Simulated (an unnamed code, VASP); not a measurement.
# Cross-check of RbBr between VASP and the unnamed code

One calculation is typed for both programs; each brings its own data sets and cutoff. How far apart do they land?

Program: the unnamed code. Level of theory: plane waves, with VASP 6.6.1 beside it; band structure at PBE, band structure at r2SCAN and band structure at r2SCAN, spin-orbit coupling. Results are calculated unless marked as measured.

The database entry behind the starting cell differs from later determinations by our own check (0.1 to 0.3 % short, probably kX units), so it need not match the best structure at ambient conditions.

**1. The structure**

Symmetry: Fm-3m, No. 225, cubic system. The conventional cell has a = 6.877 Å, b = 6.877 Å, c = 6.877 Å, α = 90.00°, β = 90.00°, γ = 90.00°. Rb has 6 Br at 3.44 Å nearest. Nearest to Br lie 6 Rb at 3.44 Å. Farther neighbours and most contacts between anions are not listed.

**2. VASP: band structure, PBE**

Levels along a path test the potential and the projectors away from the mesh points.

Lines of VASP's logs that name or quote its potential files are left out.

Contents of INCAR:

```
SYSTEM = RbBr
PREC = Accurate
ENCUT = 350
EDIFF = 1E-06
NELM = 100
ISMEAR = 0
SIGMA = 0.03
LREAL = .FALSE.
ALGO = Normal
GGA = PE
NBANDS = 20
LORBIT = 11
LWAVE = .FALSE.
LCHARG = .FALSE.
KPAR = 4
LASPH = .TRUE.
```

Contents of POSCAR:

```
RbBr
1.0
    0.0000000000      3.4384000000      3.4384000000
    3.4384000000      0.0000000000      3.4384000000
    3.4384000000      3.4384000000      0.0000000000
Rb Br
1 1
Direct
    0.0000000000      0.0000000000      0.0000000000
    0.5000000000      0.5000000000      0.5000000000
```

Contents of KPOINTS:

```
Automatic mesh
0
Gamma
6 6 6
0 0 0
```

Contents of KPOINTS_OPT:

```
Line mode
10
Line-mode
Reciprocal
  0.00000000   0.00000000   0.00000000 GAMMA
  0.50000000   0.00000000   0.50000000 X

  0.50000000   0.00000000   0.50000000 X
  0.50000000   0.25000000   0.75000000 W

  0.50000000   0.25000000   0.75000000 W
  0.37500000   0.37500000   0.75000000 K

  0.37500000   0.37500000   0.75000000 K
  0.00000000   0.00000000   0.00000000 GAMMA

  0.00000000   0.00000000   0.00000000 GAMMA
  0.50000000   0.50000000   0.50000000 L

  0.50000000   0.50000000   0.50000000 L
  0.62500000   0.25000000   0.62500000 U

  0.62500000   0.25000000   0.62500000 U
  0.50000000   0.25000000   0.75000000 W

  0.50000000   0.25000000   0.75000000 W
  0.50000000   0.50000000   0.50000000 L

  0.50000000   0.50000000   0.50000000 L
  0.37500000   0.37500000   0.75000000 K

  0.62500000   0.25000000   0.62500000 U
  0.50000000   0.00000000   0.50000000 X
```

PAW data sets: Rb_sv and Br (PBE family, release 64).

The run is started by

```
mpirun -np 4 vasp_std
```

Numbers of over 12 decimals in the logs are rounded to 6 here.

What it wrote:

```text
[banner, memory and clock lines left out]
running    4 mpi-ranks, on    1 nodes
 distrk:  each k-point on    1 cores,    4 groups
 distr:  one band on    1 cores,    1 groups

 POSCAR found type information on POSCAR RbBr
 POSCAR found :  2 types and       2 ions
 LDA part: xc-table for (Slater+PW92), standard interpolation
 POSCAR, INCAR and KPOINTS ok, starting setup
 FFT: planning ... GRIDC
 FFT: planning ... GRID_SOFT
 FFT: planning ... GRID
 WAVECAR not read
 entering main loop
       N       E                     dE             d eps       ncg     rms          rms(c)
DAV:   1     0.616822746392E+02    0.61682E+02   -0.50742E+03   640   0.501E+02
DAV:   2    -0.224821966392E+01   -0.63930E+02   -0.60022E+02   804   0.121E+02
DAV:   3    -0.618798693245E+01   -0.39398E+01   -0.39173E+01   848   0.280E+01
DAV:   4    -0.632181033189E+01   -0.13382E+00   -0.13379E+00   884   0.449E+00
DAV:   5    -0.632250890024E+01   -0.69857E-03   -0.69856E-03   824   0.350E-01    0.281E+00
DAV:   6    -0.610556614143E+01    0.21694E+00   -0.16083E-01   712   0.174E+00    0.185E+00
DAV:   7    -0.608951184061E+01    0.16054E-01   -0.90114E-02   836   0.131E+00    0.960E-01
DAV:   8    -0.610154108993E+01   -0.12029E-01   -0.12997E-02   716   0.511E-01    0.158E-01
DAV:   9    -0.610150987314E+01    0.31217E-04   -0.45947E-04   772   0.974E-02    0.727E-02
DAV:  10    -0.610192631506E+01   -0.41644E-03   -0.55991E-04   708   0.949E-02    0.204E-02
DAV:  11    -0.610193192500E+01   -0.56099E-05   -0.19556E-05   892   0.181E-02    0.528E-03
DAV:  12    -0.610193854690E+01   -0.66219E-05   -0.79207E-06   712   0.133E-02    0.131E-03
DAV:  13    -0.610193877948E+01   -0.23258E-06   -0.20269E-07   692   0.228E-03
   1 F= -.61019388E+01 E0= -.61019388E+01  d E =-.374098E-22
 Start KPOINTS_OPT (optional k-point list driver)
k-point batch [1-16\100]
       N       E                     dE             ncg
DAV:   1    -0.139457292282E+04   -0.55267E+04      640
DAV:   2    -0.241140053361E+04   -0.10168E+04      796
DAV:   3    -0.247182950830E+04   -0.60429E+02      808
DAV:   4    -0.247342280151E+04   -0.15933E+01      892
DAV:   5    -0.247346055884E+04   -0.37757E-01      868
DAV:   6    -0.247346077683E+04   -0.21799E-03      908
DAV:   7    -0.247346077859E+04   -0.17628E-05      808
DAV:   8    -0.247346077862E+04   -0.27951E-07      516
[...]
k-point batch [97-100\100]
       N       E                     dE             ncg
DAV:   1     0.438296748237E+04   -0.19441E+04      160
DAV:   2     0.412729974746E+04   -0.25567E+03      212
DAV:   3     0.411175986205E+04   -0.15540E+02      208
DAV:   4     0.411134046947E+04   -0.41939E+00      216
DAV:   5     0.411133123844E+04   -0.92310E-02      216
DAV:   6     0.411133117819E+04   -0.60245E-04      224
DAV:   7     0.411133117777E+04   -0.42595E-06      184
```

Parts of OUTCAR (step 2):

```text
ion  position               nearest neighbor table
   1  0.000  0.000  0.000-   2 3.44   2 3.44   2 3.44   2 3.44   2 3.44   2 3.44
   2  0.500  0.500  0.500-   1 3.44   1 3.44   1 3.44   1 3.44   1 3.44   1 3.44

  LATTYP: Found a face centered cubic cell.
 ALAT       =     6.8768000000

 Subroutine GETGRP returns: Found 48 space group operations
 (whereof 48 operations were pure point group operations)

The static configuration has the point symmetry O_h .

 Found     16 irreducible k-points:

   k-points           NKPTS =     16   k-points in BZ     NKDIM =     16   number of bands    NBANDS=     20

   dimension x,y,z NGX =    30 NGY =   30 NGZ =   30
   dimension x,y,z NGXF=    60 NGYF=   60 NGZF=   60

   ENCUT  =  350.0 eV  25.72 Ry    5.07 a.u.   7.42  7.42  7.42*2*pi/ulx,y,z

   NELECT =      16.0000    total number of electrons

 k-points in reciprocal lattice and weights: Automatic mesh
   0.00000000  0.00000000  0.00000000       0.005
   0.16666667  0.00000000  0.00000000       0.037
   0.33333333  0.00000000  0.00000000       0.037
   0.50000000  0.00000000  0.00000000       0.019
   0.16666667  0.16666667  0.00000000       0.028
   0.33333333  0.16666667  0.00000000       0.111
   0.50000000  0.16666667  0.00000000       0.111
  -0.33333333  0.16666667  0.00000000       0.111
  -0.16666667  0.16666667  0.00000000       0.056
[...]
-0.33333333  0.33333333  0.16666667       0.111
  -0.33333333  0.50000000  0.16666667       0.056

 average (electrostatic) potential at core
       1 -38.5219       2 -64.7406

 E-fermi :  -1.5916

 k-point     1 :       0.0000    0.0000    0.0000
  band No.  band energies     occupation
    ...
      4     -10.3010      2.00000
      5     -10.3010      2.00000
      6      -1.7889      2.00000
      7      -1.7889      2.00000
      8      -1.7889      2.00000
      9       2.5477      0.00000
     10       5.4873      0.00000
     11       5.4873      0.00000
     12       5.4873      0.00000
     13       6.3683      0.00000
    ...

 k-point     2 :       0.1667    0.0000    0.0000
  band No.  band energies     occupation
    ...
      4     -10.3029      2.00000
      5     -10.2896      2.00000
      6      -2.0876      2.00000
      7      -1.8814      2.00000
      8      -1.8814      2.00000
      9       3.1812      0.00000
     10       5.3537      0.00000
     11       5.8127      0.00000
     12       5.8127      0.00000
     13       6.7690      0.00000
    ...

 k-point     3 :       0.3333    0.0000    0.0000
  band No.  band energies     occupation
    ...
      4     -10.3066      2.00000
      5     -10.2672      2.00000
      6      -2.5619      2.00000
      7      -2.0545      2.00000
      8      -2.0545      2.00000
      9       4.4252      0.00000
     10       5.4966      0.00000
     11       6.7180      0.00000
     12       6.7180      0.00000
     13       7.7710      0.00000
    ...

  Total        0.4295287      0.4295287      0.4295287      0.0000000      0.0000000     -0.0000000
  in kB        8.4645440      8.4645440      8.4645440      0.0000000      0.0000000     -0.0000000
  external PRESSURE =       8.4645440 kB  Pullay stress =       0.0000000 kB

  energy-cutoff  :      350.00
  volume of cell :       81.30
      direct lattice vectors                 reciprocal lattice vectors
     0.000000000  3.438400000  3.438400000    -0.145416473  0.145416473  0.145416473
     3.438400000  0.000000000  3.438400000     0.145416473 -0.145416473  0.145416473
     3.438400000  3.438400000  0.000000000     0.145416473  0.145416473 -0.145416473

 POSITION                                       TOTAL-FORCE (eV/Angst)
 -----------------------------------------------------------------------------------
      0.00000      0.00000      0.00000         0.000000     -0.000000     -0.000000
      3.43840      3.43840      3.43840        -0.000000      0.000000      0.000000
 -----------------------------------------------------------------------------------
    total drift:                               -0.000000      0.000000      0.000000

  FREE ENERGIE OF THE ION-ELECTRON SYSTEM (eV)
  ---------------------------------------------------
  free  energy   TOTEN  =        -6.1019387795 eV

  energy  without entropy=       -6.1019387795  energy(sigma->0) =       -6.10193878

 total charge
# of ion       s       p       d       tot
------------------------------------------
    1        1.940   5.356   0.023   7.318
    2        1.600   3.297   0.001   4.897
--------------------------------------------------
tot          3.540   8.652   0.024  12.215

[... 3 further parts left out ...]
```

The run ends at a pressure of 0.85 GPa.

**3. The unnamed code: band structure, PBE**

The unnamed code runs on its default PAW (the set named soft_2) files.

The same cell, functional, mesh and smearing now go to the unnamed code, which takes its cutoff from its data sets.

Contents of input.yaml:

```yaml
crystal:
  lattice:
    - [0.0, 3.4384, 3.4384]
    - [3.4384, 0.0, 3.4384]
    - [3.4384, 3.4384, 0.0]
  atoms:
    - { symbol: Rb, position: [0.0, 0.0, 0.0] }
    - { symbol: Br, position: [0.5, 0.5, 0.5] }
hamiltonian:
  xc: pbe
  pseudopotentials: { kind: paw }
kpoints:
  mp_grid: { grid: [6, 6, 6] }
  band_path:
    path:
      - [0.0, 0.0, 0.0]
      - [0.16667, 0.0, 0.16667]
      - [0.33333, 0.0, 0.33333]
      - [0.5, 0.0, 0.5]
      - [0.5, 0.08333, 0.58333]
      - [0.5, 0.19444, 0.69444]
      - [0.5, 0.25, 0.75]
      - [0.45833, 0.29167, 0.75]
      - [0.40278, 0.34722, 0.75]
      - [0.375, 0.375, 0.75]
      - [0.20833, 0.20833, 0.41667]
      - [0.08333, 0.08333, 0.16667]
      - [0.0, 0.0, 0.0]
      - [0.22222, 0.22222, 0.22222]
      - [0.38889, 0.38889, 0.38889]
      - [0.51389, 0.47222, 0.51389]
      - [0.55556, 0.38889, 0.55556]
      - [0.61111, 0.27778, 0.61111]
      - [0.61111, 0.25, 0.63889]
      - [0.56944, 0.25, 0.68056]
      - [0.51389, 0.25, 0.73611]
      - [0.5, 0.27778, 0.72222]
      - [0.5, 0.38889, 0.61111]
      - [0.5, 0.47222, 0.52778]
      - [0.48611, 0.48611, 0.52778]
      - [0.43056, 0.43056, 0.63889]
      - [0.38889, 0.38889, 0.72222]
      - [0.59722, 0.19444, 0.59722]
      - [0.55556, 0.11111, 0.55556]
      - [0.5, 0.0, 0.5]
    npoints: 1
scf:
  occupations: { method: gaussian, width: 0.03 }
  n_extra_bands: 7
output:
  forces: true
  stress: true
  eigenvalues: true
```

The run is started by

```
dft run input.yaml --threads 2 --pin off --max-ram 4608MiB --backend cpu --events-out ev --progress --plain --runs-dir out
```

What it wrote:

```text
scf.n_extra_bands = 7 over 8 filled bands (N_el = 16.0): the run solves 15 bands
Engine: dft, aarch64-unknown-linux-gnu
Pseudopotentials: kind: paw
Pseudopotential: Rb, paw, valence charge 9, recommended cutoff 420 eV (normal), Rb.paw
Pseudopotential: Br, paw, valence charge 7, recommended cutoff 420 eV (normal), Br.paw
Functional definition: PBE
  parameter kappa = 0.804
  parameter beta = 0.066725
  exchange = pbe_x(kappa = kappa, mu = beta*pi^2/3)
  correlation = pbe_c(beta = beta)
Crystal: 2 atoms, lattice volume = 81.302 Å³
Basis set: ecut = 420 eV, 1639 PW (Γ), exchange–correlation on 72×72×72 points (8 copies of the dense FFT grid, shifted against one another)
Bands: 15, of which v1, the nominal top of the filled ones, is band 8 counted from 1 (7 counted from 0)
Symmetry: 48 space group operations
Space group: Fm-3m (ITA 225), of the structure as read, at distance tolerance 4.3e-5 Å
k-points: 16 of 216
Non-local potential: Rb, projectors of the file, l = 0: 3, l = 1: 2, l = 2: 2
Non-local potential: Br, projectors of the file, l = 0: 2, l = 1: 2, l = 2: 2
PAW form: soft (Blöchl's): semilocal exchange-correlation on the pseudo side does not see the compensation charge
PAW one-centre angular grid: Rb, 110 points (default); XC on 64 Gauss nodes
PAW one-centre angular grid: Br, 110 points (default); XC on 64 Gauss nodes
Initial density: superposition of atomic densities (neutral atoms: chi_scale 0, normalization atom), corrected by the library's trained network
Initial wavefunctions: pseudopotential atomic-orbital guess
Functional: x = pbe(κ = 0.804, μ = 0.219515), c = pbe(β = 0.066725)
SCF iter   1: F=—  HF=-6054.057614 eV  |F-HF|=—  |Δ(HF+E_count)|=         —  Δρ=2.42e-4  dr2=8.12e-5  ethr=1.77e-3  ⟨swp⟩=8.7  Hψ=1630  notcnv=0
preconditioner: auto → none  [insulator: Δε(μ)=4.332 eV  Ē_g=14.387 eV  σ=0.030 eV  W_gap=1.00  n_scr=14 (ndim 8)  ℏωp=15.4 eV  f_vac=0.082  D(μ)=0.00/eV (n_scr^D=0)  ε∞_Penn≈2.1]
SCF iter   2: F=—  HF=-6054.057945 eV  |F-HF|=—  |Δ(HF+E_count)|=   3.31e-4  Δρ=7.49e-5  dr2=2.71e-6  ethr=5.07e-7  ⟨swp⟩=3.3  Hψ=643  notcnv=0  defer=21
SCF iter   3: F=—  HF=-6054.057962 eV  |F-HF|=—  |Δ(HF+E_count)|=   1.74e-5  Δρ=3.03e-5  dr2=3.54e-7  ethr=1.69e-8  ⟨swp⟩=2.4  Hψ=323  notcnv=0  defer=21
iter 4 did not close the SCF: its close was put off for the readings that it lacked (scf_convergence_deferred on its scf_iter line)
SCF iter   4: F=-6054.057966 eV  HF=-6054.057966 eV  |F-HF|=5.27e-8  |Δ(HF+E_count)|=   4.10e-6  Δρ=3.19e-6  dr2=6.99e-9  ethr=2.21e-9  ⟨swp⟩=2.0  Hψ=329  notcnv=0  defer=21
iter 5 did not close the SCF: its close was put off for the readings that it lacked (scf_convergence_deferred on its scf_iter line)
SCF iter   5: F=-6054.057966 eV  HF=-6054.057966 eV  |F-HF|=1.73e-9  |Δ(HF+E_count)|=   5.60e-8  Δρ=6.04e-7  dr2=1.29e-10  ethr=4.37e-11  ⟨swp⟩=2.0  Hψ=337  notcnv=0  defer=21
SCF iter   6: F=-6054.057966 eV  HF=-6054.057966 eV  |F-HF|=9.09e-13  |Δ(HF+E_count)|=   1.96e-9  Δρ=5.99e-8  dr2=3.04e-12  ethr=1.00e-12  ⟨swp⟩=5.8  Hψ=956  notcnv=0
SCF 1 converged in 6 iterations: F = -6054.057966 eV  dr2 = 3.04e-12
  greatest PAW one-centre occupation: 0.973 electrons in one spin orbital (limit 2), on the Rb atom at site 0 (counted from 0), in its partial waves of l = 0
NSCF: frozen V_eff on 30 k-points
SCF converged after 6 iterations
Free energy (F): -6054.057966 eV
Harris-Foulkes:  -6054.057966 eV  (|F-HF|=9.09e-13)
Internal energy: -6054.057966 eV  (E = F + TS)
E sigma→0 (E₀):  -6054.057966 eV
Fermi energy:    3.322648 eV
--- Per-component energies (eV) ---
  E_band       = -108.328511
  E_kinetic    = 327.289565
  E_local      = -803.662589  (includes V_loc(G=0)·N_el)
  E_nonlocal   = 243.388533
  E_hartree    = 207.580476
  E_xc         = -396.298596
  E_vxc        = -241.999981  (∫ρ·V_xc dr)
  E_paw        = -4864.569962  (= ΣΔE_a)
  E_vpaw       = -48.505016  (= ΣTr[D̂ρ^β])
  E_aug_tail   = -0.000001  (compensation charges beyond the density's cutoff)
  E_ewald      = -767.785392
  E_smearing   = -0.000000  (= −TS)
  E_closure    = 0.000000  (closes the sum)
  Σ components = -6054.057966   (vs F -6054.057966, Δ=0.00e0)
--- Forces (eV/Å), atoms counted from 1 ---
  atom   1  Rb    -0.00000000     0.00000000    -0.00000000
  atom   2  Br     0.00000000     0.00000000     0.00000000
  max |Σ_I F_I| component: 5.49e-30 eV/Å
--- Stress (GPa, compression-positive) ---
        0.839397       0.000000       0.000000
        0.000000       0.839397       0.000000
        0.000000      -0.000000       0.839397
  P = ⅓ Tr σ = 0.8394 GPa (8.394 kbar)
--- Band table (eV; the first three rows and the last of 16) ---
  k-point 0: bands = [... 4 lower, -7.3568, 1.1528, 1.1528, 1.1528, 5.4923, 8.4329, 8.4329, 8.4329, ... 3 higher]
  k-point 1: bands = [... 4 lower, -7.3455, 0.8548, 1.0609, 1.0609, 6.1258, 8.2973, 8.7572, 8.7572, ... 3 higher]
  k-point 2: bands = [... 4 lower, -7.3230, 0.3817, 0.8887, 0.8887, 7.3702, 8.4395, 9.6601, 9.6601, ... 3 higher]
  k-point 15: bands = [... 4 lower, -7.3612, 0.7399, 0.7488, 0.8923, 7.4654, 8.9810, 9.1136, 10.0593, ... 3 higher]
```

The job ended after 1.3 s (2 threads of Arm Neoverse V1, shared host; peak memory 0.3 GiB; 2.5 s of CPU time).

**4. Side by side**

Known differences besides the PAW data sets themselves: the cutoff is 420 eV in the unnamed code and 350 eV in VASP. Total energies have different zeros and are not compared.

Both answers:

```csv
quantity,unnamed code,VASP,difference
pressure (GPa),0.84,0.85,-0.01
gap over the path points (eV),4.340,4.337,+0.003
```

Levels at points of the path, from each program's valence-band top (eV; 4 filled, then empty):

```csv
k (reciprocal lattice),unnamed code,VASP
0.000 0.000 0.000,-8.51 0.00 0.00 0.00 4.34 7.28 7.28,-8.51 0.00 0.00 0.00 4.34 7.28 7.28
0.167 0.000 0.167,-8.49 -0.41 -0.05 -0.05 5.07 6.68 7.96,-8.49 -0.41 -0.05 -0.05 5.07 6.67 7.96
0.333 0.000 0.333,-8.56 -0.61 -0.13 -0.13 5.91 6.31 8.87,-8.56 -0.61 -0.13 -0.13 5.91 6.31 8.87
0.500 0.000 0.500,-8.58 -0.47 -0.16 -0.16 5.62 7.09 9.15,-8.58 -0.47 -0.16 -0.16 5.62 7.09 9.15
0.500 0.083 0.583,-8.56 -0.46 -0.24 -0.19 5.80 7.32 8.78,-8.56 -0.46 -0.24 -0.19 5.80 7.32 8.78
0.500 0.194 0.694,-8.50 -0.45 -0.39 -0.29 6.54 7.66 8.00,-8.51 -0.45 -0.40 -0.29 6.54 7.66 8.00
0.500 0.250 0.750,-8.49 -0.48 -0.34 -0.34 7.07 7.07 8.22,-8.49 -0.48 -0.35 -0.35 7.07 7.07 8.22
0.458 0.292 0.750,-8.50 -0.48 -0.38 -0.30 6.69 7.51 8.15,-8.50 -0.48 -0.38 -0.30 6.69 7.51 8.15
0.403 0.347 0.750,-8.53 -0.48 -0.41 -0.26 6.38 8.04 8.09,-8.53 -0.48 -0.41 -0.27 6.38 8.04 8.08
0.375 0.375 0.750,-8.54 -0.48 -0.41 -0.26 6.34 8.08 8.13,-8.54 -0.48 -0.41 -0.26 6.34 8.08 8.13
```

Among the levels compared (up to four filled and three empty ones at each point), filled levels agree within 2 meV and empty ones within 4 meV.

**5. What moves the difference**

An all-electron run, which needs no data sets, serves as referee.

```csv
run,difference in gap over the path points (eV)
as above,0.0027
The unnamed code's all-electron LAPW method,0.0029
```

The further unnamed-code run took 3.7 s on 2 threads of Arm Neoverse V1, shared host.

[end of part 1 of 2]

[Lines on the potential files, build, host, timing and source positions are cut from VASP's logs without a mark.]

[Logs are printed without paths, hosts, clocks, repeated set-up lines and the standing remarks that a program may print on its own settings, such as how far it seeks lower states.]

[Hosts, paths, dates, database ids (printed as entryN), source tags and the programs' standing remarks are cut or masked in the printed files.]
